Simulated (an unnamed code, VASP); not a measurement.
# BN (Qingsongite): VASP beside the unnamed code

Aim: how closely do two programs agree when they are given the same cell, functional and k mesh?

Program: the unnamed code. Level of theory: plane waves, with VASP 6.6.1 beside it; zone-centre phonons at PBEsol and zone-centre phonons at PBE. Results are calculated unless marked as measured.

## Step 1: The structure

The structure is cubic, space group F-43m (No. 216). Conventional cell: a = 3.608 Å, b = 3.608 Å, c = 3.608 Å, α = 90.00°, β = 90.00°, γ = 90.00°. Nearest to N lie 4 B at 1.56 Å. Nearest to B lie 4 N at 1.56 Å. Farther neighbours and most contacts between anions are not listed.

## Step 2: unnamed code: zone-centre phonons, PBEsol

The unnamed code runs on its default PAW (the set named soft_2) files.

Second derivatives magnify differences that forces hide, and they need a tight electronic threshold.

The input, input.yaml:

```yaml
crystal:
  lattice:
    - [0.0, 1.8037906648, 1.8037906648]
    - [1.8037906648, 0.0, 1.8037906648]
    - [1.8037906648, 1.8037906648, 0.0]
  atoms:
    - { symbol: "N", position: [0.75, 0.75, 0.75] }
    - { symbol: B, position: [0.0, 0.0, 0.0] }
hamiltonian:
  xc: pbesol
  pseudopotentials: { kind: paw }
kpoints:
  mp_grid: { grid: [14, 14, 14] }
scf:
  occupations: { method: fixed }
phonons:
  method: dfpt
  qpoints: [[0, 0, 0]]
  dielectric: true
  rigid_motions: translations
```

Started as:

```bash
$ dft run input.yaml --threads 4 --pin off --max-ram 9216MiB --backend cpu --events-out ev --progress --plain --runs-dir out
```

Numbers of over 12 decimals in the logs are rounded to 6 here.

Log:

```text
Engine: dft, aarch64-unknown-linux-gnu
Pseudopotentials: kind: paw
Pseudopotential: N, paw, valence charge 5, recommended cutoff 420 eV (normal), N.paw
Pseudopotential: B, paw, valence charge 3, recommended cutoff 420 eV (normal), B.paw
Functional definition: PBEsol
  exchange = pbesol_x
  correlation = pbesol_c
Crystal: 2 atoms, lattice volume = 11.738 Å³
Basis set: ecut = 420 eV, 259 PW (Γ), exchange–correlation on 36×36×36 points (8 copies of the dense FFT grid, shifted against one another)
Bands: 8, of which v1, the nominal top of the filled ones, is band 4 counted from 1 (3 counted from 0)
Symmetry: 24 space group operations
k-points: 428 of 2744 (irreducible under 4 space group operations, time reversal used)
Non-local potential: N, projectors of the file, l = 0: 2, l = 1: 2, l = 2: 1
Non-local potential: B, projectors of the file, l = 0: 2, l = 1: 2, l = 2: 1
PAW form: soft (Blöchl's): semilocal exchange-correlation on the pseudo side does not see the compensation charge
PAW frozen core: N, regenerated for the run's functional, and the local potential with it (the file was generated under x = pbe(κ = 0.804, μ = 0.219515), c = pbe(β = 0.066725))
PAW frozen core: B, regenerated for the run's functional, and the local potential with it (the file was generated under x = pbe(κ = 0.804, μ = 0.219515), c = pbe(β = 0.066725))
PAW one-centre angular grid: N, 110 points (default); XC on 64 Gauss nodes
PAW one-centre angular grid: B, 110 points (default); XC on 64 Gauss nodes
Initial density: superposition of atomic densities (neutral atoms: chi_scale 0, normalization atom), corrected by the library's trained network
Initial wavefunctions: pseudopotential atomic-orbital guess
Functional: x = pbesol(κ = 0.804, μ = 0.123457), c = pbesol(β = 0.046)
SCF iter   1: F=—  HF=-533.838857 eV  |F-HF|=—  |Δ(HF+E_count)|=         —  Δρ=9.06e-3  dr2=7.37e-3  ethr=1.77e-3  ⟨swp⟩=3.9  Hψ=19376  notcnv=0  defer=722
preconditioner: auto → none  [insulator: Δε(μ)=4.214 eV  Ē_g=20.009 eV  n_scr=0 (ndim 8)  ℏωp=30.7 eV  f_vac=0.000  ε∞_Penn≈3.3]
SCF iter   2: F=—  HF=-533.836583 eV  |F-HF|=—  |Δ(HF+E_count)|=   2.27e-3  Δρ=2.55e-3  dr2=5.83e-4  ethr=9.21e-5  ⟨swp⟩=2.3  Hψ=8069  notcnv=0  defer=837
SCF iter   3: F=—  HF=-533.836412 eV  |F-HF|=—  |Δ(HF+E_count)|=   1.71e-4  Δρ=8.44e-4  dr2=5.95e-5  ethr=7.29e-6  ⟨swp⟩=3.0  Hψ=5885  notcnv=0  defer=837
SCF iter   4: F=—  HF=-533.836398 eV  |F-HF|=—  |Δ(HF+E_count)|=   1.32e-5  Δρ=1.53e-4  dr2=1.47e-6  ethr=7.44e-7  ⟨swp⟩=2.0  Hψ=5136  notcnv=0  defer=30
SCF iter   5: F=—  HF=-533.836399 eV  |F-HF|=—  |Δ(HF+E_count)|=   5.69e-7  Δρ=9.79e-6  dr2=4.73e-9  ethr=1.84e-8  ⟨swp⟩=2.0  Hψ=5111  notcnv=0
SCF iter   6: F=-533.836399 eV  HF=-533.836399 eV  |F-HF|=2.15e-11  |Δ(HF+E_count)|=   2.61e-9  Δρ=6.98e-7  dr2=1.42e-11  ethr=1.25e-12  ⟨swp⟩=5.1  Hψ=20612  notcnv=0
SCF 1 converged in 6 iterations: F = -533.836399 eV  dr2 = 1.42e-11
  greatest PAW one-centre occupation: 0.785 electrons in one spin orbital (limit 2), on the N atom at site 0 (counted from 0), in its partial waves of l = 0
NSCF: frozen V_eff on 2 k-points
DFPT response loops at Γ: preconditioner auto → none (the input reference at scf.mixing.eps_inf says where Resta's filter doesn't serve); β = 0.50; Broyden in place of MSR1
SCF converged after 6 iterations
Free energy (F): -533.836399 eV
Harris-Foulkes:  -533.836399 eV  (|F-HF|=2.15e-11)
Internal energy: -533.836399 eV  (E = F + TS)
E sigma→0 (E₀):  -533.836399 eV
Fermi energy:    11.233458 eV
--- Per-component energies (eV) ---
  E_band       = 26.456228
  E_kinetic    = 185.330188
  E_local      = -173.777846  (includes V_loc(G=0)·N_el)
  E_nonlocal   = 56.753385
  E_hartree    = 48.274436
  E_xc         = -92.759793
  E_vxc        = -115.804774  (∫ρ·V_xc dr)
  E_paw        = -198.578044  (= ΣΔE_a)
  E_vpaw       = -22.593724  (= ΣTr[D̂ρ^β])
  E_aug_tail   = 0.000101  (compensation charges beyond the density's cutoff)
  E_ewald      = -359.121636
  E_core_change = 0.042810  (= ΣΔE_core)
  E_smearing   = -0.000000  (= −TS)
  E_closure    = 0.000000  (closes the sum)
  Σ components = -533.836399   (vs F -533.836399, Δ=0.00e0)
--- Band table (eV; the first three rows and the last of 428) ---
  k-point 0: bands = ["-9.0889", "11.2335", "11.2335", "11.2335", "20.0328", "20.0328", "20.0328", "21.5738"]
  k-point 1: bands = ["-8.9633", "10.5415", "11.0973", "11.0973", "20.1940", "20.2397", "20.2397", "22.0009"]
  k-point 2: bands = ["-8.5896", "8.8622", "10.7484", "10.7484", "20.4653", "20.7532", "20.7532", "23.0709"]
  k-point 427: bands = ["-3.1967", "3.1860", "4.1458", "5.3441", "20.6668", "23.9632", "26.0360", "26.3954"]
--- Phonons (Γ-DFPT): 2 representative perturbations + reference, on 428 of 2744 k-points (Σ response iterations 6) ---
  k mesh reduced under 4 symmetry operations, with k and −k counted as one. Each operation leaves every solved perturbation unchanged. A smaller set is not considered because the run solves the response to a homogeneous field
  ASR residual: 2.567e-4 → 0.000e0 eV/Å²; symmetrization residual: 6.301e-7 eV/Å²
  ASR residual per site (eV/Å²): 2.57e-4 8.31e-5
  Γ frequencies (cm⁻¹): 0.00 0.00 0.00 1044.50 1044.50 1044.50
  ε∞ (high-frequency dielectric tensor):
        4.633549     0.000000    -0.000000
       -0.000000     4.633549    -0.000000
        0.000000     0.000000     4.633549
  ε⁰ (static dielectric tensor: ions relaxed, cell fixed):
        6.914278     0.000000    -0.000000
       -0.000000     6.914278    -0.000000
        0.000000     0.000000     6.914278
  ε⁰ − ε∞ (ionic part):
        2.280729     0.000000     0.000000
        0.000000     2.280729     0.000000
        0.000000     0.000000     2.280729
  softest optical mode at Γ: 1044.50 cm⁻¹; the repairs (sum rule, projections) moved no ω² at Γ by more than (2.25 cm⁻¹)²
  Born effective charges Z* (e; rows j = field, columns β = displacement):
    site 0:
        -1.90300    0.00000   -0.00000
        -0.00000   -1.90300   -0.00000
        -0.00000    0.00000   -1.90300
    site 1:
         1.90300   -0.00000    0.00000
         0.00000    1.90300    0.00000
         0.00000   -0.00000    1.90300
  Z* charge neutrality: 5.328e-6 e pre-enforcement
  k-mesh period / interband length: 35.7 Å / 1.32 Å = 27.16 at k = (0.0000, -0.5000, -0.5000), direct gap 9.265 eV — 14 or more, which is no proof of convergence
  optical modes at Γ without the LO–TO term, one row a degenerate level:
      ω (cm⁻¹)  modes    IR ((D/Å)²/amu)
       1044.50      3            41.0810
  optical modes at Γ + LO–TO along q̂ = [1.0000, 0.0000, 0.0000]:
      ω (cm⁻¹)  modes    IR ((D/Å)²/amu)
       1044.50      2            27.3873
       1275.93      1            13.6937
  optical modes at Γ + LO–TO along q̂ = [0.0000, 1.0000, 0.0000]:
      ω (cm⁻¹)  modes    IR ((D/Å)²/amu)
       1044.50      2            27.3873
       1275.93      1            13.6937
  optical modes at Γ + LO–TO along q̂ = [0.0000, 0.0000, 1.0000]:
      ω (cm⁻¹)  modes    IR ((D/Å)²/amu)
       1044.50      2            27.3873
       1275.93      1            13.6937
--- Phonons (arbitrary-q DFPT): 1 explicit q-point ---
  q = [0, 0, 0] (of the zone-centre solve; hermiticity 5.15e-8, symmetrization 2.25e-15): -0.00 -0.00 0.00 1044.50 1044.50 1044.50
  sum rule: each row above includes the acoustic sum rule's correction from the zone centre's row sums; it moved no ω² by more than (2.23 cm⁻¹)²
```

Run time: 8.9 s. Hardware: 4 threads of Arm Neoverse N1, shared host; peak memory 0.4 GiB; 31 s of CPU time.

The column dr2 measures how far the density is from self-consistency, as an energy; F and HF (Harris–Foulkes) agree once it is small.

(Part 1 of 3 ends here.)

[Lines on the potential files, build, host, timing and source positions are cut from VASP's logs without a mark.]

[Logs are printed without paths, hosts, clocks, repeated set-up lines and the standing remarks that a program may print on its own settings, such as how far it seeks lower states.]

[Hosts, paths, dates, database ids (printed as entryN), source tags and the programs' standing remarks are cut or masked in the printed files.]
